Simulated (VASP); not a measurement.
# BN: forms and broadenings of the independent-particle spectrum

BN, R3m (no. 160), 2 atoms in the cell. PBE, independent-particle dielectric function; PAW potentials N, B (PBE set).

## Input

INCAR.step1:
```
PREC     = Accurate       # precision mode
ENCUT    = 460            # plane-wave cutoff, eV
ISMEAR   = 0              # smearing method
SIGMA    = 0.02           # smearing width, eV
EDIFF    = 1E-8           # SCF threshold, eV
LASPH    = T              # aspherical terms in the spheres
KPAR     = 4            
LWAVE    = F              # write WAVECAR
LCHARG   = F              # write CHGCAR
LEPSILON = T              # dielectric tensor by DFPT
```

INCAR.step2, as INCAR.step1 but for:
```
- LWAVE = F
- LEPSILON = T
+ LWAVE = T
+ NBANDS = 36
```

INCAR.step3, as INCAR.step2 but for:
```
- EDIFF = 1E-8
- LWAVE = T
+ EDIFF = 1E-7
+ LWAVE = F
+ LOPTICS = T
+ NEDOS = 2000
+ CSHIFT = 0.1
+ ALGO = None
+ NELM = 1
+ ISTART = 1
```

INCAR.step4, as INCAR.step3 but for:
```
+ LNABLA = T
```

INCAR.step5, as INCAR.step4 but for:
```
- LNABLA = T
+ LPEAD = T
+ IPEAD = 2
```

INCAR.step6, as INCAR.step5 but for:
```
- IPEAD = 2
+ IPEAD = 1
```

INCAR.step7 changes the same tag again: IPEAD = 4.

INCAR.step8, as INCAR.step7 but for:
```
- CSHIFT = 0.1
- LPEAD = T
- IPEAD = 4
+ CSHIFT = 0.03
```

INCAR.step9, as INCAR.step8 but for:
```
- CSHIFT = 0.03
+ CSHIFT = 0.3
```

INCAR.step10 changes the same tag again: CSHIFT = 0.05.

INCAR.step11, as INCAR.step10 but for:
```
- ISMEAR = 0
- CSHIFT = 0.05
+ ISMEAR = -5
+ CSHIFT = 0.1
```

INCAR.step12, as INCAR.step11 but for:
```
- ISMEAR = -5
- SIGMA = 0.02
+ ISMEAR = 0
+ SIGMA = 0.2
```

INCAR.step13, as INCAR.step12 but for:
```
- SIGMA = 0.2
+ SIGMA = 0.02
+ OMEGAMAX = 12
```

INCAR.step14, as INCAR.step13 but for:
```
- OMEGAMAX = 12
+ OMEGAMAX = 60
```

KPOINTS:
```
k-points
0
Gamma
  8 8 8
```

POSCAR:
```
BN
1.0
    1.2511217832      0.7223354983      3.3729344033
   -1.2511217832      0.7223354983      3.3729344033
    0.0000000000     -1.4446709966      3.3729344033
N B
1 1
Direct
    0.6672382000      0.6672382000      0.6672382000
    0.0003288000      0.0003288000      0.0003288000
```

Commands (each step's output is kept before the next begins):
```
cat potpaw_PBE.64/N/POTCAR potpaw_PBE.64/B/POTCAR > POTCAR
cp INCAR.step1 INCAR
mpirun -np 4 vasp_std > vasp.out
rm WAVECAR CHG
cp INCAR.step2 INCAR
mpirun -np 4 vasp_std > vasp.out
cp INCAR.step3 INCAR
mpirun -np 4 vasp_std > vasp.out
cp INCAR.step4 INCAR
mpirun -np 4 vasp_std > vasp.out
cp INCAR.step5 INCAR
mpirun -np 4 vasp_std > vasp.out
cp INCAR.step6 INCAR
mpirun -np 4 vasp_std > vasp.out
cp INCAR.step7 INCAR
mpirun -np 4 vasp_std > vasp.out
cp INCAR.step8 INCAR
mpirun -np 4 vasp_std > vasp.out
cp INCAR.step9 INCAR
mpirun -np 4 vasp_std > vasp.out
cp INCAR.step10 INCAR
mpirun -np 4 vasp_std > vasp.out
cp INCAR.step11 INCAR
mpirun -np 4 vasp_std > vasp.out
cp INCAR.step12 INCAR
mpirun -np 4 vasp_std > vasp.out
cp INCAR.step13 INCAR
mpirun -np 4 vasp_std > vasp.out
cp INCAR.step14 INCAR
mpirun -np 4 vasp_std > vasp.out
```

## Result

- Direct gap on the mesh (eV): 4.95
- Gap on the mesh (eV): 4.29
- Bands: 36

One ground state, settings moved in the last step alone:

| Settings | ε at zero frequency | Mean energy of the absorption, weighted by Im ε (eV) | Time (s) |
|---|---|---|---|
| longitudinal form, CSHIFT 0.1 | 4.18 | 11.43 | 2 |
| transversal form (LNABLA) | 3.98 | 11.39 | 2 |
| finite differences (LPEAD), order 2 | 4.15 | 11.49 | 5 |
| finite differences (LPEAD), order 1 | 4.01 | 11.63 | 3 |
| finite differences (LPEAD), order 4 | 4.18 | 11.45 | 6 |
| CSHIFT 0.3 | 4.18 | 11.43 | 2 |
| tetrahedron method | 4.01 | 11.77 | 3 |
| SIGMA 0.2 | 4.19 | 11.42 | 2 |
| OMEGAMAX 12, which cuts the spectrum short | 2.93 | – | 2 |
| OMEGAMAX 60 | 4.18 | 11.42 | 3 |

The mean energy covers the spectrum up to 20 eV.

On the same mesh, density-functional perturbation theory with local fields gives ε = 4.02.

Limits: The 8×8×8 mesh is coarse for a spectrum: peaks stand apart that a denser mesh merges; ε and the spectrum are means over the tensor's diagonal, which can differ by direction here.

VASP 6.6.1 took 88 s on 4 cores (Intel Xeon Platinum 8559C (Emerald Rapids)), a shared host.
